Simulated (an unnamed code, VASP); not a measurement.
# ZnSe (Stilleite): VASP beside the unnamed code

Wanted: the spread between two codes on one cell, functional and k mesh. The cell is taken from a series of runs on this material, whose earlier steps may have relaxed, scaled, displaced or heated it; both programs get it as it stands.

Program: the unnamed code. Level of theory: plane waves, with VASP 6.6.1 beside it; PBE. Results are calculated unless marked as measured.

## (1) Set-up

Symmetry: I-4m2, No. 119, tetragonal system. Conventional cell: a = 4.013 Å, b = 4.013 Å, c = 5.797 Å, α = 90.00°, β = 90.00°, γ = 90.00°. Nearest to Zn lie 4 Se at 2.48 Å. Nearest to Se lie 4 Zn at 2.48 Å. Farther neighbours and most contacts between anions are not listed.

## (2) VASP: zone-centre phonons, PBE

Second derivatives magnify differences that forces hide, and they need a tight electronic threshold.

Lines of VASP's logs that name or quote its potential files are left out.

The input, INCAR:

```
SYSTEM = ZnSe
PREC = Accurate
ENCUT = 500
EDIFF = 1E-08
NELM = 120
ISMEAR = 0
SIGMA = 0.01
LREAL = .FALSE.
ALGO = Normal
GGA = PE
NBANDS = 15
LORBIT = 11
LWAVE = .FALSE.
LCHARG = .FALSE.
ISIF = 2
IBRION = 8
LEPSILON = .TRUE.
LASPH = .TRUE.
GGA_COMPAT = .FALSE.
EFERMI = MIDGAP
KPAR = 2
```

The input, POSCAR:

```
ZnSe
1.0
    0.0000000000      2.8376513730      2.8987372598
    2.8376513730      0.0000000000      2.8987372598
    2.8376513730      2.8376513730      0.0000000000
Zn Se
1 1
Direct
    0.0000000000      0.0000000000      0.0000000000
    0.7500000000      0.7500000000      0.7500000000
```

The input, KPOINTS:

```
Automatic mesh
0
Gamma
12 12 12
0 0 0
```

PAW data sets: Zn and Se (PBE family, release 64).

Started as:

```bash
mpirun -np 2 vasp_std
```

Numbers of over 12 decimals in the logs are rounded to 6 here.

The log of the run:

```text
[banner, memory and clock lines left out]
running    2 mpi-ranks, on    1 nodes
 distrk:  each k-point on    1 cores,    2 groups
 distr:  one band on    1 cores,    1 groups

 POSCAR found type information on POSCAR ZnSe
 POSCAR found :  2 types and       2 ions
 LDA part: xc-table for (Slater+PW92), standard interpolation
 POSCAR, INCAR and KPOINTS ok, starting setup
 FFT: planning ... GRIDC
 FFT: planning ... GRID_SOFT
 FFT: planning ... GRID
 WAVECAR not read
 entering main loop
       N       E                     dE             d eps       ncg     rms          rms(c)
DAV:   1     0.854088806728E+02    0.85409E+02   -0.86281E+03  4890   0.132E+03
DAV:   2    -0.982458438106E+00   -0.86391E+02   -0.81591E+02  5415   0.253E+02
DAV:   3    -0.627570062976E+01   -0.52932E+01   -0.52722E+01  5982   0.622E+01
DAV:   4    -0.631929347204E+01   -0.43593E-01   -0.43588E-01  5877   0.612E+00
DAV:   5    -0.631950963900E+01   -0.21617E-03   -0.21617E-03  6220   0.391E-01    0.454E+00
DAV:   6    -0.604813105033E+01    0.27138E+00   -0.57010E-01  7254   0.249E+01    0.348E+00
DAV:   7    -0.603005289085E+01    0.18078E-01   -0.15892E-01  5569   0.369E+00    0.148E+00
DAV:   8    -0.602994890229E+01    0.10399E-03   -0.44424E-03  6219   0.645E-01    0.442E-01
DAV:   9    -0.603021302760E+01   -0.26413E-03   -0.10890E-03  5793   0.258E-01    0.685E-02
DAV:  10    -0.603031184952E+01   -0.98822E-04   -0.15242E-04  6039   0.973E-02    0.182E-02
DAV:  11    -0.603031629754E+01   -0.44480E-05   -0.29315E-05  5534   0.401E-02    0.530E-03
DAV:  12    -0.603031748312E+01   -0.11856E-05   -0.31381E-06  6234   0.108E-02    0.337E-03
DAV:  13    -0.603031755644E+01   -0.73321E-07   -0.57179E-07  5590   0.614E-03    0.726E-04
DAV:  14    -0.603031759632E+01   -0.39882E-07   -0.50998E-08  6276   0.287E-03    0.533E-04
DAV:  15    -0.603031759569E+01    0.63164E-09   -0.66424E-09  4349   0.144E-03
   1 F= -.60303176E+01 E0= -.60303176E+01  d E =0.000000E+00
 Linear response reoptimize wavefunctions to high precision
DAV:   1    -0.603031760656E+01   -0.10870E-07   -0.87697E-10  4615   0.416E-04
DAV:   2    -0.603031760656E+01    0.13642E-11   -0.17893E-10  2928   0.120E-04
 Linear response G [H, r] |phi>, progress :
  Direction:   1
       N       E                     dE             d eps       ncg     rms
RMM:   1    -0.510546425594E+02   -0.51055E+02    0.17508E+02  8039   0.673E+01
RMM:   2    -0.530785566019E+02   -0.20239E+01   -0.88327E+00  8404   0.216E+01
RMM:   3    -0.532146877270E+02   -0.13613E+00   -0.28075E-01  8773   0.422E+00
RMM:   4    -0.532239075481E+02   -0.92198E-02   -0.17681E-02  9285   0.809E-01
RMM:   5    -0.532241228832E+02   -0.21534E-03   -0.15071E-03  9360   0.199E-01
RMM:   6    -0.532241215105E+02    0.13727E-05   -0.10890E-05  9549   0.527E-02
RMM:   7    -0.532241387976E+02   -0.17287E-04   -0.49232E-05  9457   0.160E-02
RMM:   8    -0.532241359339E+02    0.28637E-05   -0.13119E-06  8085   0.525E-03
RMM:   9    -0.532241367671E+02   -0.83315E-06    0.74048E-06  7266   0.190E-03
RMM:  10    -0.532241367433E+02    0.23794E-07   -0.79309E-06  6705   0.843E-04
RMM:  11    -0.532241363933E+02    0.34995E-06    0.97364E-08  5948   0.464E-04
RMM:  12    -0.532241364315E+02   -0.38169E-07   -0.58588E-06  5424   0.351E-04
RMM:  13    -0.532241361895E+02    0.24202E-06   -0.95717E-07  4839   0.308E-04
RMM:  14    -0.532241365270E+02   -0.33746E-06   -0.31443E-06  4381   0.289E-04
RMM:  15    -0.532241361258E+02    0.40117E-06   -0.66944E-06  3992   0.296E-04
RMM:  16    -0.532241364164E+02   -0.29064E-06    0.46023E-06  3719   0.284E-04
 Linear response G [H, r] |phi>, progress :
  Direction:   2
       N       E                     dE             d eps       ncg     rms
RMM:   1    -0.476107602138E+02   -0.47611E+02    0.19602E+02  7919   0.678E+01
RMM:   2    -0.507089643223E+02   -0.30982E+01   -0.79938E+00  8356   0.207E+01
RMM:   3    -0.508291806994E+02   -0.12022E+00   -0.22001E-01  8666   0.388E+00
RMM:   4    -0.508378077080E+02   -0.86270E-02   -0.15537E-02  9350   0.763E-01
RMM:   5    -0.508380551492E+02   -0.24744E-03   -0.90582E-04  9293   0.184E-01
RMM:   6    -0.508380824129E+02   -0.27264E-04    0.17905E-05  9541   0.482E-02
RMM:   7    -0.508380987385E+02   -0.16326E-04   -0.20998E-05  9366   0.147E-02
RMM:   8    -0.508380980937E+02    0.64483E-06   -0.83677E-07  8023   0.470E-03
RMM:   9    -0.508380990630E+02   -0.96929E-06   -0.18993E-05  7193   0.173E-03
RMM:  10    -0.508380987790E+02    0.28403E-06   -0.25596E-05  6590   0.742E-04
RMM:  11    -0.508380983605E+02    0.41844E-06    0.58520E-06  5835   0.412E-04
RMM:  12    -0.508380984828E+02   -0.12225E-06   -0.33180E-05  5377   0.305E-04
RMM:  13    -0.508380984147E+02    0.68035E-07   -0.12228E-06  4842   0.265E-04
RMM:  14    -0.508380985744E+02   -0.15968E-06   -0.38054E-05  4402   0.259E-04
RMM:  15    -0.508380982189E+02    0.35552E-06   -0.18259E-06  4006   0.248E-04
[...]
RMM:   4    -0.883542385577E+00   -0.75448E-05   -0.48930E-05  8785   0.213E-02
RMM:   5    -0.883542463750E+00   -0.78173E-07   -0.58448E-06  8707   0.619E-03
RMM:   6    -0.883542468161E+00   -0.44108E-08   -0.95823E-07  7171   0.196E-03
RMM:   7    -0.883542479530E+00   -0.11369E-07   -0.16863E-07  5538   0.722E-04
RMM:   8    -0.883542476510E+00    0.30204E-08   -0.22162E-08  5465   0.273E-04
[...]
Linear response to external field, progress :
  Direction:   3
       N       E                     dE             d eps       ncg     rms          rms(c)
RMM:   1    -0.815185280933E+00   -0.81519E+00   -0.33952E+00 12022   0.354E+00
RMM:   2    -0.883234542697E+00   -0.68049E-01   -0.14898E-02 14703   0.686E-01    0.142E+00
RMM:   3    -0.852461800173E+00    0.30773E-01   -0.26193E-02 14204   0.867E-01    0.783E-01
RMM:   4    -0.885122465415E+00   -0.32661E-01   -0.32010E-02 14687   0.945E-01    0.167E-01
RMM:   5    -0.903407282310E+00   -0.18285E-01   -0.14367E-03 14338   0.229E-01    0.329E-02
RMM:   6    -0.904384461396E+00   -0.97718E-03   -0.69455E-05 14245   0.483E-02    0.198E-02
RMM:   7    -0.905532470028E+00   -0.11480E-02   -0.18592E-05 14340   0.255E-02    0.170E-03
RMM:   8    -0.905605096137E+00   -0.72626E-04   -0.60365E-07 14970   0.355E-03    0.110E-03
RMM:   9    -0.905593621570E+00    0.11475E-04   -0.28720E-07 15002   0.174E-03    0.182E-04
RMM:  10    -0.905602603220E+00   -0.89816E-05   -0.80226E-08 14228   0.325E-04    0.866E-05
RMM:  11    -0.905598775589E+00    0.38276E-05   -0.15187E-08 13125   0.201E-04    0.163E-05
RMM:  12    -0.905597766506E+00    0.10091E-05   -0.24699E-08  8991   0.464E-05    0.470E-06
 change of polarisation eV/A/(eV/A) component  3 :     0.539     0.048     1.664
 dielectric tensor                  component  3 :     2.090     0.188     7.451
 Linear response DOF=           4
 Linear response progress:
  Degree of freedom:   1/  4
       N       E                     dE             d eps       ncg     rms          rms(c)
RMM:   1    -0.211642161538E+00   -0.21164E+00   -0.16060E-02 20025   0.195E+00
RMM:   2    -0.210155559003E+00    0.14866E-02   -0.21761E-03 22684   0.338E-01    0.798E-02
RMM:   3    -0.209847160205E+00    0.30840E-03   -0.29511E-05 25713   0.429E-02    0.485E-02
RMM:   4    -0.209421949530E+00    0.42521E-03   -0.19704E-05 26135   0.311E-02    0.260E-03
RMM:   5    -0.209431217380E+00   -0.92679E-05   -0.51234E-07 27581   0.461E-03    0.764E-04
RMM:   6    -0.209426463774E+00    0.47536E-05   -0.76340E-08 27771   0.142E-03    0.431E-04
RMM:   7    -0.209425741187E+00    0.72259E-06   -0.16929E-08 26570   0.660E-04    0.424E-05
RMM:   8    -0.209425751138E+00   -0.99517E-08   -0.64661E-10 28533   0.109E-04    0.249E-05
 first order change of Fermi-energy  -0.12910E-04
 force on displaced ion       1 direction 1 :  -5.301  -0.000   0.000
 Born effective charge ion    1 direction 1 :   2.072   0.000   0.000
 Linear response progress:
  Degree of freedom:   2/  4
       N       E                     dE             d eps       ncg     rms          rms(c)
RMM:   1    -0.211722662860E+00   -0.21172E+00   -0.16318E-02 11781   0.194E+00
RMM:   2    -0.210259342188E+00    0.14633E-02   -0.22117E-03 13354   0.337E-01    0.811E-02
RMM:   3    -0.209952712406E+00    0.30663E-03   -0.28997E-05 15096   0.429E-02    0.492E-02
RMM:   4    -0.209531909129E+00    0.42080E-03   -0.19127E-05 15338   0.306E-02    0.255E-03
RMM:   5    -0.209541593015E+00   -0.96839E-05   -0.50666E-07 16098   0.452E-03    0.727E-04
RMM:   6    -0.209537574283E+00    0.40187E-05   -0.62302E-08 16265   0.136E-03    0.403E-04
RMM:   7    -0.209536477474E+00    0.10968E-05   -0.13645E-08 15451   0.634E-04    0.446E-05
RMM:   8    -0.209536470629E+00    0.68450E-08   -0.18668E-10 16670   0.112E-04    0.233E-05
 first order change of Fermi-energy   0.54576E+00
 force on displaced ion       1 direction 3 :  -0.000  -0.000  -5.304
 Born effective charge ion    1 direction 3 :   0.000   0.000   2.141
 Linear response progress:
  Degree of freedom:   3/  4
       N       E                     dE             d eps       ncg     rms          rms(c)
RMM:   1    -0.825199748913E-01   -0.82520E-01    0.10516E-01 34655   0.166E+00
RMM:   2    -0.819728860820E-01    0.54709E-03   -0.29485E-03 22322   0.458E-01    0.110E-01
RMM:   3    -0.822113292537E-01   -0.23844E-03   -0.13442E-04 25065   0.910E-02    0.613E-02
RMM:   4    -0.826320741412E-01   -0.42074E-03   -0.39216E-05 25164   0.446E-02    0.758E-03
RMM:   5    -0.826532538120E-01   -0.21180E-04   -0.12391E-06 25452   0.825E-03    0.419E-03
RMM:   6    -0.826440767704E-01    0.91770E-05   -0.11757E-07 25221   0.237E-03    0.140E-03
RMM:   7    -0.826426274658E-01    0.14493E-05   -0.61124E-08 24853   0.953E-04    0.206E-04
RMM:   8    -0.826448018245E-01   -0.21744E-05   -0.45714E-09 25536   0.230E-04    0.539E-05
RMM:   9    -0.826446864842E-01    0.11534E-06   -0.19935E-09 24729   0.125E-04    0.839E-06
RMM:  10    -0.826446388349E-01    0.47649E-07   -0.13291E-10 25788   0.187E-05    0.626E-06
RMM:  11    -0.826446623414E-01   -0.23507E-07   -0.50887E-10 23990   0.103E-05    0.195E-06
RMM:  12    -0.826446682566E-01   -0.59152E-08   -0.13169E-10 18011   0.281E-06    0.215E-07
 first order change of Fermi-energy   0.54826E-04
 force on displaced ion       2 direction 1 :  -5.204   0.000  -0.000
 Born effective charge ion    2 direction 1 :  -2.077   0.000   0.000
 Linear response progress:
  Degree of freedom:   4/  4
       N       E                     dE             d eps       ncg     rms          rms(c)
RMM:   1    -0.825385808180E-01   -0.82539E-01    0.10805E-01 20050   0.167E+00
RMM:   2    -0.820851162945E-01    0.45346E-03   -0.29429E-03 13262   0.451E-01    0.112E-01
RMM:   3    -0.823335685232E-01   -0.24845E-03   -0.13601E-04 14683   0.905E-02    0.623E-02
RMM:   4    -0.827652390219E-01   -0.43167E-03   -0.43111E-05 14819   0.460E-02    0.778E-03
RMM:   5    -0.827840369698E-01   -0.18798E-04   -0.14964E-06 14773   0.890E-03    0.424E-03
RMM:   6    -0.827751038787E-01    0.89331E-05   -0.13174E-07 14727   0.247E-03    0.164E-03
RMM:   7    -0.827733287711E-01    0.17751E-05   -0.48676E-08 14420   0.107E-03    0.239E-04
RMM:   8    -0.827756849955E-01   -0.23562E-05   -0.37344E-09 15134   0.253E-04    0.553E-05
RMM:   9    -0.827755922853E-01    0.92710E-07    0.37177E-11 14297   0.131E-04    0.944E-06
RMM:  10    -0.827755308905E-01    0.61395E-07    0.91398E-10 15281   0.215E-05    0.673E-06
RMM:  11    -0.827755584937E-01   -0.27603E-07    0.54874E-10 14250   0.106E-05    0.210E-06
RMM:  12    -0.827755648161E-01   -0.63225E-08    0.82852E-10 10773   0.303E-06    0.227E-07
 first order change of Fermi-energy  -0.54516E+00
 force on displaced ion       2 direction 3 :   0.000   0.000  -5.264
 Born effective charge ion    2 direction 3 :   0.000   0.000  -2.146
 Born effective charges drift removed
 Linear response finished
```

From OUTCAR (step 2):

```text
ion  position               nearest neighbor table
   1  0.000  0.000  0.000-   2 2.48   2 2.48   2 2.48   2 2.48
   2  0.750  0.750  0.750-   1 2.48   1 2.48   1 2.48   1 2.48

  LATTYP: Found a body centered tetragonal cell.
 ALAT       =     4.0130450570
 C/A-ratio  =     1.4446572210

 Subroutine GETGRP returns: Found  8 space group operations
 (whereof  8 operations were pure point group operations)

The static configuration has the point symmetry D_2d.

 Found    163 irreducible k-points:

   k-points           NKPTS =    163   k-points in BZ     NKDIM =    163   number of bands    NBANDS=     15

   dimension x,y,z NGX =    30 NGY =   30 NGZ =   30
   dimension x,y,z NGXF=    60 NGYF=   60 NGZF=   60

   ENCUT  =  500.0 eV  36.75 Ry    6.06 a.u.   7.40  7.40  7.32*2*pi/ulx,y,z

   NELECT =      18.0000    total number of electrons

 k-points in reciprocal lattice and weights: Automatic mesh
   0.00000000  0.00000000  0.00000000       0.001
   0.08333333  0.00000000  0.00000000       0.005
   0.16666667 -0.00000000  0.00000000       0.005
   0.25000000  0.00000000  0.00000000       0.005
   0.33333333  0.00000000  0.00000000       0.005
   0.41666667  0.00000000  0.00000000       0.005
   0.50000000  0.00000000  0.00000000       0.002
   0.08333333  0.08333333  0.00000000       0.001
   0.16666667  0.08333333  0.00000000       0.005
[...]
-0.33333333  0.16666667  0.50000000       0.002
  -0.25000000  0.25000000  0.50000000       0.001

 average (electrostatic) potential at core
       1 -37.2502       2 -56.1345

  Total        0.2835949      0.2835949      0.0633083      0.0000000      0.0000000      0.0000000
  in kB        9.7331206      9.7331206      2.1727737      0.0000000      0.0000000      0.0000000
  external PRESSURE =       7.2130050 kB  Pullay stress =       0.0000000 kB

  energy-cutoff  :      500.00
  volume of cell :       46.68
      direct lattice vectors                 reciprocal lattice vectors
     0.000000000  2.837651373  2.898737260    -0.176202054  0.176202054  0.172488900
     2.837651373  0.000000000  2.898737260     0.176202054 -0.176202054  0.172488900
     2.837651373  2.837651373  0.000000000     0.176202054  0.176202054 -0.172488900

 POSITION                                       TOTAL-FORCE (eV/Angst)
 -----------------------------------------------------------------------------------
      0.00000      0.00000      0.00000        -0.000000     -0.000000     -0.000000
      4.25648      4.25648      4.34811         0.000000      0.000000      0.000000
 -----------------------------------------------------------------------------------
    total drift:                               -0.000000     -0.000000      0.000001

 MACROSCOPIC STATIC DIELECTRIC TENSOR (including local field effects in DFT)
 ------------------------------------------------------
           7.402383    -0.000000    -0.000000
          -0.000000     7.402383    -0.000000
           0.000000     0.000000     7.451330
 ------------------------------------------------------

 PIEZOELECTRIC TENSOR (including local field effects)  for field in x, y, z        (C/m^2)
          XX          YY          ZZ          XY          YZ          ZX
  --------------------------------------------------------------------------------
  x     0.00000     0.00000     0.00000     0.00000     0.71859     0.00000
  y     0.00000     0.00000    -0.00000     0.00000     0.00000     0.71859
  z     0.00000     0.00000     0.00000     0.69539     0.00000     0.00000

 BORN EFFECTIVE CHARGES (including local field effects) (in |e|, cummulative output)
 ---------------------------------------------------------------------------------
 ion    1
    1     2.07493     0.00000     0.00000
    2     0.00000     2.07493     0.00000
    3     0.00000     0.00000     2.14344
 ion    2
    1    -2.07493     0.00000    -0.00000
    2     0.00000    -2.07493     0.00000
    3     0.00000     0.00000    -2.14344

 Eigenvectors and eigenvalues of the dynamical matrix
 ----------------------------------------------------

   1 f  =    6.009769 THz    37.760491 2PiTHz  200.464308 cm-1    24.854395 meV
             X         Y         Z           dx          dy          dz
      0.000000  0.000000  0.000000    -0.000000    0.000000    0.740880
      4.256477  4.256477  4.348106     0.000000   -0.000000   -0.671637

   2 f  =    5.993374 THz    37.657481 2PiTHz  199.917445 cm-1    24.786593 meV
             X         Y         Z           dx          dy          dz
      0.000000  0.000000  0.000000    -0.727934    0.147352   -0.000000
      4.256477  4.256477  4.348106     0.656314   -0.132855    0.000000

   3 f  =    5.993374 THz    37.657481 2PiTHz  199.917445 cm-1    24.786593 meV
             X         Y         Z           dx          dy          dz
      0.000000  0.000000  0.000000    -0.147352   -0.727934    0.000000
      4.256477  4.256477  4.348106     0.132855    0.656314   -0.000000

   4 f/i=    0.011469 THz     0.072061 2PiTHz    0.382561 cm-1     0.047431 meV
             X         Y         Z           dx          dy          dz
      0.000000  0.000000  0.000000     0.000000    0.000000   -0.671637
      4.256477  4.256477  4.348106     0.000000    0.000000   -0.740880

   5 f/i=    0.027690 THz     0.173980 2PiTHz    0.923633 cm-1     0.114516 meV
             X         Y         Z           dx          dy          dz
      0.000000  0.000000  0.000000    -0.554215   -0.375826   -0.000000
      4.256477  4.256477  4.348106    -0.614693   -0.416838   -0.000000

   6 f/i=    0.027690 THz     0.173980 2PiTHz    0.923633 cm-1     0.114516 meV
             X         Y         Z           dx          dy          dz
      0.000000  0.000000  0.000000     0.375826   -0.554215   -0.000000
      4.256477  4.256477  4.348106     0.416838   -0.614693   -0.000000

 MACROSCOPIC STATIC DIELECTRIC TENSOR IONIC CONTRIBUTION
 ------------------------------------------------------
           3.177198     0.000000     0.000000
           0.000000     3.177198    -0.000000
           0.000000    -0.000000     3.370314
 ------------------------------------------------------

 ELASTIC MODULI CONTR FROM IONIC RELAXATION (kBar)
 Direction    XX          YY          ZZ          XY          YZ          ZX
 --------------------------------------------------------------------------------
 XX           0.0000      0.0000      0.0000      0.0000      0.0000      0.0000
 YY           0.0000      0.0000      0.0000      0.0000      0.0000      0.0000
 ZZ           0.0000      0.0000      0.0000      0.0000      0.0000      0.0000
 XY           0.0000      0.0000      0.0000   -155.4044     -0.0000      0.0000
 YZ           0.0000      0.0000      0.0000     -0.0000   -151.2386     -0.0000
 ZX           0.0000      0.0000      0.0000      0.0000     -0.0000   -139.2593
 --------------------------------------------------------------------------------

 PIEZOELECTRIC TENSOR IONIC CONTR  for field in x, y, z        (C/m^2)
          XX          YY          ZZ          XY          YZ          ZX
  --------------------------------------------------------------------------------
  x     0.00000     0.00000     0.00000    -0.00000    -0.65227    -0.00000
  y     0.00000     0.00000     0.00000     0.00000    -0.00000    -0.62590
  z     0.00000     0.00000     0.00000    -0.68099    -0.00000     0.00000
```

The gap is read on the k-mesh alone, so it is an upper bound where the band edges lie off the mesh. Energies printed during the response cycles are not total energies of the cell. The dielectric response converges more slowly with the mesh than energies do, so tensor and charges may still move on a finer one.

[end of part 1 of 2]

[Lines on the potential files, build, host, timing and source positions are cut from VASP's logs without a mark.]

[Logs are printed without paths, hosts, clocks, repeated set-up lines and the standing remarks that a program may print on its own settings, such as how far it seeks lower states.]

[Hosts, paths, dates, database ids (printed as entryN), source tags and the programs' standing remarks are cut or masked in the printed files.]

[VASP runs that did not converge can be left out without a line of their own.]
